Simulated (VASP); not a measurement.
# ZrIn3 (I4/mmm) in VASP: a series of runs

Runs on ZrIn3. Level: PBE. Tasks: single point.

Everything below comes from runs of VASP 6.6.1. Logs are shortened: lines on timing, memory, paths and dates and some standing lists are left out, and cuts for length are marked.

## Step 1: The structure

The structure is tetragonal, space group I4/mmm (No. 139). Conventional cell: a = 4.263 Å, b = 4.263 Å, c = 9.870 Å, α = 90.00°, β = 90.00°, γ = 90.00°. Around In (site symmetry 4/mmm) lie 4 Zr at 3.01 Å and 8 In at 3.26 Å. In (site symmetry -4m2) is surrounded by 8 In at 3.01 to 3.26 Å and 4 Zr at 3.26 Å. Around Zr (site symmetry 4/mmm) lie 12 In at 3.01 to 3.26 Å.

The cell comes from a database or a generator and needn't be the stable form of this composition.

## Step 2: Single point, PBE

The input, INCAR:

```
SYSTEM = ZrIn3
PREC = Accurate
ENCUT = 400
EDIFF = 1E-6
ISMEAR = 1
SIGMA = 0.2
LREAL = .False.
LASPH = .True.
NELM = 100
ALGO = Normal
ISIF = 2
LWAVE = .False.
LCHARG = .False.
GGA = PE
ADDGRID = .False.
```

The input, KPOINTS:

```
regular mesh
0
Gamma
  8 8 8
  0 0 0
```

The input, POSCAR:

```
ZrIn3
1.0
   -2.1315156524      2.1315156524      4.9351089077
    2.1315156524     -2.1315156524      4.9351089077
    2.1315156524      2.1315156524     -4.9351089077
In Zr
3 1
Direct
    0.5000000000      0.5000000000      0.0000000000
    0.7500000000      0.2500000000      0.5000000000
    0.2500000000      0.7500000000      0.5000000000
    0.0000000000      0.0000000000      0.0000000000
```

Potentials or basis: VASP PAW PBE potentials, release 64 (In, Zr_sv).

Run with:

```console
> cat potpaw_PBE.64/In/POTCAR potpaw_PBE.64/Zr_sv/POTCAR > POTCAR
> mpirun -np 1 vasp_std > vasp.out
```

OUTCAR:

```text
SYSTEM = ZrIn3
   PREC = Accurate
   ENCUT = 400
   EDIFF = 1E-6
   ISMEAR = 1
   LREAL = .False.
   LASPH = .True.
   NELM = 100
   ISIF = 2
   GGA = PE

 Found     59 irreducible k-points:

 Following reciprocal coordinates:
            Coordinates               Weight
  0.000000  0.000000  0.000000      1.000000
  0.125000  0.000000  0.000000      8.000000
  0.250000  0.000000  0.000000      8.000000
  0.375000  0.000000 -0.000000      8.000000
  0.500000  0.000000  0.000000      4.000000
  0.125000  0.125000  0.000000      8.000000
   k-points           NKPTS =     59   k-points in BZ     NKDIM =     59   number of bands    NBANDS=     14
   number of dos      NEDOS =    301   number of ions     NIONS =      4
   total plane-waves  NPLWV =  64000
   dimension x,y,z NGX =    40 NGY =   40 NGZ =   40
   dimension x,y,z NGXF=    80 NGYF=   80 NGZF=   80
   ions per type =               3   1
   NGX,Y,Z   is equivalent  to a cutoff of  11.50, 11.50, 11.50 a.u.
   NGXF,Y,Z  is equivalent  to a cutoff of  23.00, 23.00, 23.00 a.u.
 SYSTEM =  ZrIn3
   PREC   = accura    normal or accurate (medium, high low for compatibility)
   ISTART =      0    job   : 0-new  1-cont  2-samecut
   ICHARG =      2    charge: 1-file 2-atom 10-const
   ISPIN  =      1    spin polarized calculation?
   LNONCOLLINEAR =      F non collinear calculations
   LSORBIT =      F    spin-orbit coupling
   LASPH  =      T    aspherical Exc in radial PAW
   ENCUT  =  400.0 eV  29.40 Ry    5.42 a.u.   9.43  9.43  9.43*2*pi/ulx,y,z
   NELM   =    100;   NELMIN=  2; NELMDL= -5     # of ELM steps
   EDIFF  = 0.1E-05   stopping-criterion for ELM
   LREAL  =      F    real-space projection
   EDIFFG = 0.1E-04   stopping-criterion for IOM
   NSW    =      0    number of steps for IOM
   IBRION =     -1    ionic relax: 0-MD 1-quasi-New 2-CG
   NFREE  =      0    steps in history (QN), initial steepest desc. (CG)
   ISIF   =      2    stress and relaxation
   ISYM   =      2    0-nonsym 1-usesym 2-fastsym
   POTIM  = 0.5000    time-step for ionic-motion
   TEBEG  =    0.0;   TEEND  =   0.0 temperature during run
   PSTRESS=    0.0 pullay stress
   NELECT =      21.0000    total number of electrons
   NUPDOWN=      -1.0000    fix difference up-down
   EMIN   =  10.00;   EMAX   =-10.00  energy-range for DOS
   EFERMI =   0.00;   METHOD = LEGACY
   ISMEAR =     1;   SIGMA  =   0.20  broadening in eV -4-tet -1-fermi 0-gaus
   EFERMI_NEDOS =   21; number of points for ismear=-14 and -15
   IALGO  =     38    algorithm
   IMIX   =      4    mixing-type and parameters
     AMIX     =   0.40;   BMIX     =  1.00
     AMIX_MAG =   1.60;   BMIX_MAG =  1.00
  volume/ion in A,a.u.               =      22.42       151.31
  Fermi-wavevector in a.u.,A,eV,Ry     =   1.009028  1.906787 13.852609  1.018138
  Thomas-Fermi vector in A             =   2.141931
   LORBIT       =      0    0 simple, 1 ext, 2 COOP (PROOUT), +10 PAW based schemes
   GGA     = PE    functional components
   LHFCALC =     F    Hartree Fock is set to
   AEXX    =    0.0000 exact exchange contribution
   IVDW    =     0    specifies the selected vdW correction
   LEPSILON=     F    determine dielectric tensor
   LRPA    =     F    only Hartree local field effects (RPA)
 non-spin polarized calculation
 Methfessel and Paxton  Order N= 1 SIGMA  =   0.20
  energy-cutoff  :      400.00
  volume of cell :       89.69
 maximum number of plane-waves:      1645
 NGX is ok and might be reduce to    40
   NGX = 19   NGY = 19   NGZ = 19

 number of electron      21.0000000 magnetization

 Free energy of the ion-electron system (eV)
  ---------------------------------------------------
  ext. energy  EPLUGINS =         0.00000000
  ---------------------------------------------------
  free energy    TOTEN  =       -17.05762076 eV

  energy without entropy =      -17.05854281  energy(sigma->0) =      -17.05792811

 E-fermi :   6.9882     XC(G=0): -10.6531

 val. band max:        6.9813007067   @ k =   0.3750   0.1250   0.0000
 cond. band min:       6.9976496961   @ k =   0.1250   0.1250   0.0000
 fundamental gap:      0.0163489894
 Fermi energy:         6.9881857499

 k-point     1 :       0.0000    0.0000    0.0000
  band No.  band energies     occupation
      1     -42.0560      2.00000
      2     -20.1260      2.00000
      3     -20.1260      2.00000
      4     -20.0538      2.00000
      5      -2.6209      2.00000
      6       3.3299      2.00000
      7       4.4386      2.00000
      8       5.8239      2.00000
      9       5.8239      2.00000
     10       5.8689      2.00000
     11       7.0920      0.23919
     12       8.4217     -0.00000
     13       8.9658     -0.00000
     14       8.9658     -0.00000

 k-point     2 :       0.1250    0.0000    0.0000
  band No.  band energies     occupation
      1     -42.0559      2.00000
      2     -20.1306      2.00000
      3     -20.1234      2.00000
      4     -20.0533      2.00000
      5      -2.4469      2.00000
      6       3.0998      2.00000
      7       4.4774      2.00000
      8       5.0975      2.00000
      9       5.7503      2.00000
     10       5.9543      2.00000
     11       7.5782     -0.00025
     12       8.0302     -0.00000
     13       8.5575     -0.00000
     14       9.7325     -0.00000

 k-point     3 :       0.2500    0.0000    0.0000
  band No.  band energies     occupation
      1     -42.0556      2.00000
      2     -20.1416      2.00000
      3     -20.1172      2.00000
      4     -20.0521      2.00000
      5      -1.9322      2.00000
      6       2.5162      2.00000
      7       3.5668      2.00000
      8       4.8576      2.00000
      9       5.9002      2.00000
     10       6.1827      2.00000
     11       6.9492      1.32331
     12       8.0894     -0.00000
     13       9.1323     -0.00000
     14       9.5735     -0.00000

 k-point     4 :       0.3750    0.0000   -0.0000
  band No.  band energies     occupation
      1     -42.0554      2.00000
      2     -20.1526      2.00000
      3     -20.1110      2.00000
      4     -20.0509      2.00000
      5      -1.1007      2.00000
      6       1.3213      2.00000
      7       3.3199      2.00000
      8       4.1404      2.00000
      9       5.9762      2.00000
     10       6.4435      2.00081
     11       7.2189     -0.06919
     12       8.4125     -0.00000
     13       9.3154     -0.00000
     14       9.8955     -0.00000

 k-point     5 :       0.5000    0.0000    0.0000
  band No.  band energies     occupation
      1     -42.0553      2.00000
      2     -20.1571      2.00000
      3     -20.1084      2.00000
      4     -20.0504      2.00000
      5      -0.1210      2.00000
      6       0.1572      2.00000
      7       3.5414      2.00000
      8       3.6020      2.00000
      9       5.8316      2.00000
     10       6.6455      2.03595
     11       7.5320     -0.00082
     12       8.7372     -0.00000
     13       9.5040     -0.00000
     14       9.6273     -0.00000

 k-point     6 :       0.1250    0.1250    0.0000
  band No.  band energies     occupation
      1     -42.0557      2.00000
      2     -20.1305      2.00000
      3     -20.1264      2.00000
      4     -20.0531      2.00000
      5      -2.2217      2.00000
      6       2.6233      2.00000
      7       4.3803      2.00000
      8       5.1780      2.00000
      9       5.6930      2.00000
     10       5.8075      2.00000
     11       6.9976      0.92001
     12       8.7149     -0.00000
     13       9.1171     -0.00000
     14       9.2298     -0.00000

 [... further k-points ...]

------------------------ aborting loop because EDIFF is reached ----------------------------------------

  FORCE on cell =-STRESS in cart. coord.  units (eV):
  Direction    XX          YY          ZZ          XY          YZ          ZX
  --------------------------------------------------------------------------------------
  -------------------------------------------------------------------------------------
  Total        1.1315896      1.1315896      1.0101221      0.0000000      0.0000000      0.0000000
  in kB       20.2146275     20.2146275     18.0447416      0.0000000      0.0000000      0.0000000
  external PRESSURE =      19.4913322 kB  Pullay stress =       0.0000000 kB

 VOLUME and BASIS-vectors are now :
 -----------------------------------------------------------------------------
  energy-cutoff  :      400.00
  volume of cell :       89.69
      direct lattice vectors                 reciprocal lattice vectors
    -2.131515652  2.131515652  4.935108908     0.000000000  0.234574867  0.101314887
     2.131515652 -2.131515652  4.935108908     0.234574867  0.000000000  0.101314887
     2.131515652  2.131515652 -4.935108908     0.234574867  0.234574867  0.000000000

 POSITION                                       TOTAL-FORCE (eV/Angst)
 -----------------------------------------------------------------------------------
      0.00000      0.00000      4.93511        -0.000000     -0.000000      0.000000
      0.00000      2.13152      2.46755        -0.000000      0.000000     -0.000000
      2.13152      0.00000      2.46755         0.000000     -0.000000      0.000000
      0.00000      0.00000      0.00000        -0.000000     -0.000000      0.000000
 -----------------------------------------------------------------------------------
    total drift:                               -0.000000     -0.000000      0.000000

  FREE ENERGIE OF THE ION-ELECTRON SYSTEM (eV)
  ---------------------------------------------------
  free  energy   TOTEN  =       -17.0576207611 eV

  energy  without entropy=      -17.0585428123  energy(sigma->0) =      -17.05792811
```

It took 58 s on 1 thread of Intel Xeon Platinum 8488C (Sapphire Rapids), shared host; peak memory 0.26 GiB.

These settings aren't checked as converged: the numbers below hold their error.

Results:

| Quantity | Value |
| --- | --- |
| Free energy | -17.0576 eV |
| Pressure | 1.9 GPa |
| Band gap on the k mesh | none (metal or under the smearing width) |

## Step 3: Single point, PBE

INCAR, as its differences from that of step 2:

```diff
@@ -4,3 +4,3 @@
 EDIFF = 1E-6
-ISMEAR = 1
+ISMEAR = -1
 SIGMA = 0.2
```

KPOINTS is that of step 2.

POSCAR is that of step 2.

Potentials or basis: VASP PAW PBE potentials, release 64 (In, Zr_sv).

Run with:

```console
> cat potpaw_PBE.64/In/POTCAR potpaw_PBE.64/Zr_sv/POTCAR > POTCAR
> mpirun -np 1 vasp_std > vasp.out
```

OUTCAR:

```text
SYSTEM = ZrIn3
   PREC = Accurate
   ENCUT = 400
   EDIFF = 1E-6
   ISMEAR = -1
   LREAL = .False.
   LASPH = .True.
   NELM = 100
   ISIF = 2
   GGA = PE

 Found     59 irreducible k-points:

 Following reciprocal coordinates:
            Coordinates               Weight
  0.000000  0.000000  0.000000      1.000000
  0.125000  0.000000  0.000000      8.000000
  0.250000  0.000000  0.000000      8.000000
  0.375000  0.000000 -0.000000      8.000000
  0.500000  0.000000  0.000000      4.000000
  0.125000  0.125000  0.000000      8.000000
   k-points           NKPTS =     59   k-points in BZ     NKDIM =     59   number of bands    NBANDS=     14
   number of dos      NEDOS =    301   number of ions     NIONS =      4
   total plane-waves  NPLWV =  64000
   dimension x,y,z NGX =    40 NGY =   40 NGZ =   40
   dimension x,y,z NGXF=    80 NGYF=   80 NGZF=   80
   ions per type =               3   1
   NGX,Y,Z   is equivalent  to a cutoff of  11.50, 11.50, 11.50 a.u.
   NGXF,Y,Z  is equivalent  to a cutoff of  23.00, 23.00, 23.00 a.u.
 SYSTEM =  ZrIn3
   PREC   = accura    normal or accurate (medium, high low for compatibility)
   ISTART =      0    job   : 0-new  1-cont  2-samecut
   ICHARG =      2    charge: 1-file 2-atom 10-const
   ISPIN  =      1    spin polarized calculation?
   LNONCOLLINEAR =      F non collinear calculations
   LSORBIT =      F    spin-orbit coupling
   LASPH  =      T    aspherical Exc in radial PAW
   ENCUT  =  400.0 eV  29.40 Ry    5.42 a.u.   9.43  9.43  9.43*2*pi/ulx,y,z
   NELM   =    100;   NELMIN=  2; NELMDL= -5     # of ELM steps
   EDIFF  = 0.1E-05   stopping-criterion for ELM
   LREAL  =      F    real-space projection
   EDIFFG = 0.1E-04   stopping-criterion for IOM
   NSW    =      0    number of steps for IOM
   IBRION =     -1    ionic relax: 0-MD 1-quasi-New 2-CG
   NFREE  =      0    steps in history (QN), initial steepest desc. (CG)
   ISIF   =      2    stress and relaxation
   ISYM   =      2    0-nonsym 1-usesym 2-fastsym
   POTIM  = 0.5000    time-step for ionic-motion
   TEBEG  =    0.0;   TEEND  =   0.0 temperature during run
   PSTRESS=    0.0 pullay stress
   NELECT =      21.0000    total number of electrons
   NUPDOWN=      -1.0000    fix difference up-down
   EMIN   =  10.00;   EMAX   =-10.00  energy-range for DOS
   EFERMI =   0.00;   METHOD = LEGACY
   ISMEAR =    -1;   SIGMA  =   0.20  broadening in eV -4-tet -1-fermi 0-gaus
[... 23 lines left out ...]

 Free energy of the ion-electron system (eV)
  ---------------------------------------------------
  ext. energy  EPLUGINS =         0.00000000
  ---------------------------------------------------
  free energy    TOTEN  =       -17.16165352 eV

  energy without entropy =      -16.94689410  energy(sigma->0) =      -17.05427381

 E-fermi :   7.0613     XC(G=0): -10.6520

 val. band max:        7.0288197538   @ k =  -0.3750   0.5000   0.2500
 cond. band min:       7.0639406800   @ k =  -0.3750  -0.3750   0.2500
 fundamental gap:      0.0351209262
 Fermi energy:         7.0612744807

 k-point     1 :       0.0000    0.0000    0.0000
  band No.  band energies     occupation
      1     -42.0272      2.00000
      2     -20.0986      2.00000
      3     -20.0986      2.00000
      4     -20.0296      2.00000
      5      -2.6219      2.00000
      6       3.3322      2.00000
      7       4.4390      2.00000
      8       5.8260      1.99585
      9       5.8260      1.99585
     10       5.8792      1.99459
     11       7.0903      0.92750
     12       8.4394      0.00203
     13       8.9691      0.00014
     14       8.9691      0.00014
[... 71 lines left out ...]
      1     -42.0269      2.00000
      2     -20.1031      2.00000
      3     -20.0991      2.00000
      4     -20.0289      2.00000
      5      -2.2227      2.00000
      6       2.6246      2.00000
      7       4.3808      2.00000
      8       5.1802      1.99984
      9       5.6937      1.99786
     10       5.8153      1.99607
     11       7.0069      1.13513
     12       8.7175      0.00051
     13       9.1269      0.00007
     14       9.2391      0.00004

 [... further k-points ...]

------------------------ aborting loop because EDIFF is reached ----------------------------------------

  FORCE on cell =-STRESS in cart. coord.  units (eV):
  Direction    XX          YY          ZZ          XY          YZ          ZX
  --------------------------------------------------------------------------------------
  -------------------------------------------------------------------------------------
  Total        1.3621483      1.3621483      0.9555564      0.0000000      0.0000000      0.0000000
  in kB       24.3333104     24.3333104     17.0699847      0.0000000      0.0000000      0.0000000
  external PRESSURE =      21.9122019 kB  Pullay stress =       0.0000000 kB

 VOLUME and BASIS-vectors are now :
 -----------------------------------------------------------------------------
  energy-cutoff  :      400.00
  volume of cell :       89.69
      direct lattice vectors                 reciprocal lattice vectors
    -2.131515652  2.131515652  4.935108908     0.000000000  0.234574867  0.101314887
     2.131515652 -2.131515652  4.935108908     0.234574867  0.000000000  0.101314887
     2.131515652  2.131515652 -4.935108908     0.234574867  0.234574867  0.000000000

 POSITION                                       TOTAL-FORCE (eV/Angst)
 -----------------------------------------------------------------------------------
      0.00000      0.00000      4.93511        -0.000000      0.000000     -0.000000
      0.00000      2.13152      2.46755         0.000000      0.000000      0.000000
      2.13152      0.00000      2.46755        -0.000000     -0.000000     -0.000000
      0.00000      0.00000      0.00000        -0.000000      0.000000     -0.000000
 -----------------------------------------------------------------------------------
    total drift:                               -0.000000     -0.000000      0.000000

  FREE ENERGIE OF THE ION-ELECTRON SYSTEM (eV)
  ---------------------------------------------------
  free  energy   TOTEN  =       -17.1616535154 eV

  energy  without entropy=      -16.9468941002  energy(sigma->0) =      -17.05427381
```

OSZICAR:

```text
N       E                     dE             d eps       ncg     rms          rms(c)
DAV:   1     0.107347876128E+03    0.10735E+03   -0.78320E+03  1700   0.103E+03
DAV:   2    -0.114822131667E+02   -0.11883E+03   -0.11717E+03  2048   0.246E+02
DAV:   3    -0.177677551358E+02   -0.62855E+01   -0.62036E+01  3024   0.485E+01
DAV:   4    -0.179057071381E+02   -0.13795E+00   -0.13768E+00  2194   0.690E+00
DAV:   5    -0.179087573450E+02   -0.30502E-02   -0.30495E-02  2672   0.840E-01    0.112E+01
DAV:   6    -0.172909433643E+02    0.61781E+00   -0.29720E+00  2088   0.930E+00    0.484E+00
DAV:   7    -0.171992445516E+02    0.91699E-01   -0.17877E-01  2080   0.236E+00    0.231E+00
DAV:   8    -0.171625991590E+02    0.36645E-01   -0.45411E-02  2026   0.140E+00    0.391E-01
DAV:   9    -0.171618748138E+02    0.72435E-03   -0.53449E-03  2472   0.432E-01    0.185E-01
DAV:  10    -0.171616593677E+02    0.21545E-03   -0.11046E-03  2184   0.219E-01    0.750E-02
DAV:  11    -0.171616537383E+02    0.56294E-05   -0.68700E-05  2080   0.557E-02    0.233E-02
DAV:  12    -0.171616535154E+02    0.22290E-06   -0.83892E-06  2360   0.201E-02
   1 F= -.17161654E+02 E0= -.17054274E+02  d E =-.214759E+00
```

Run time: 51 s. Hardware: 1 thread of Intel Xeon Platinum 8488C (Sapphire Rapids), shared host; peak memory 0.26 GiB.

These settings aren't checked as converged: the numbers below hold their error.

Results:

| Quantity | Value |
| --- | --- |
| Free energy | -17.1617 eV |
| Pressure | 2.2 GPa |
| Band gap on the k mesh | none (metal or under the smearing width) |

(Part 1 of 2 ends here.)
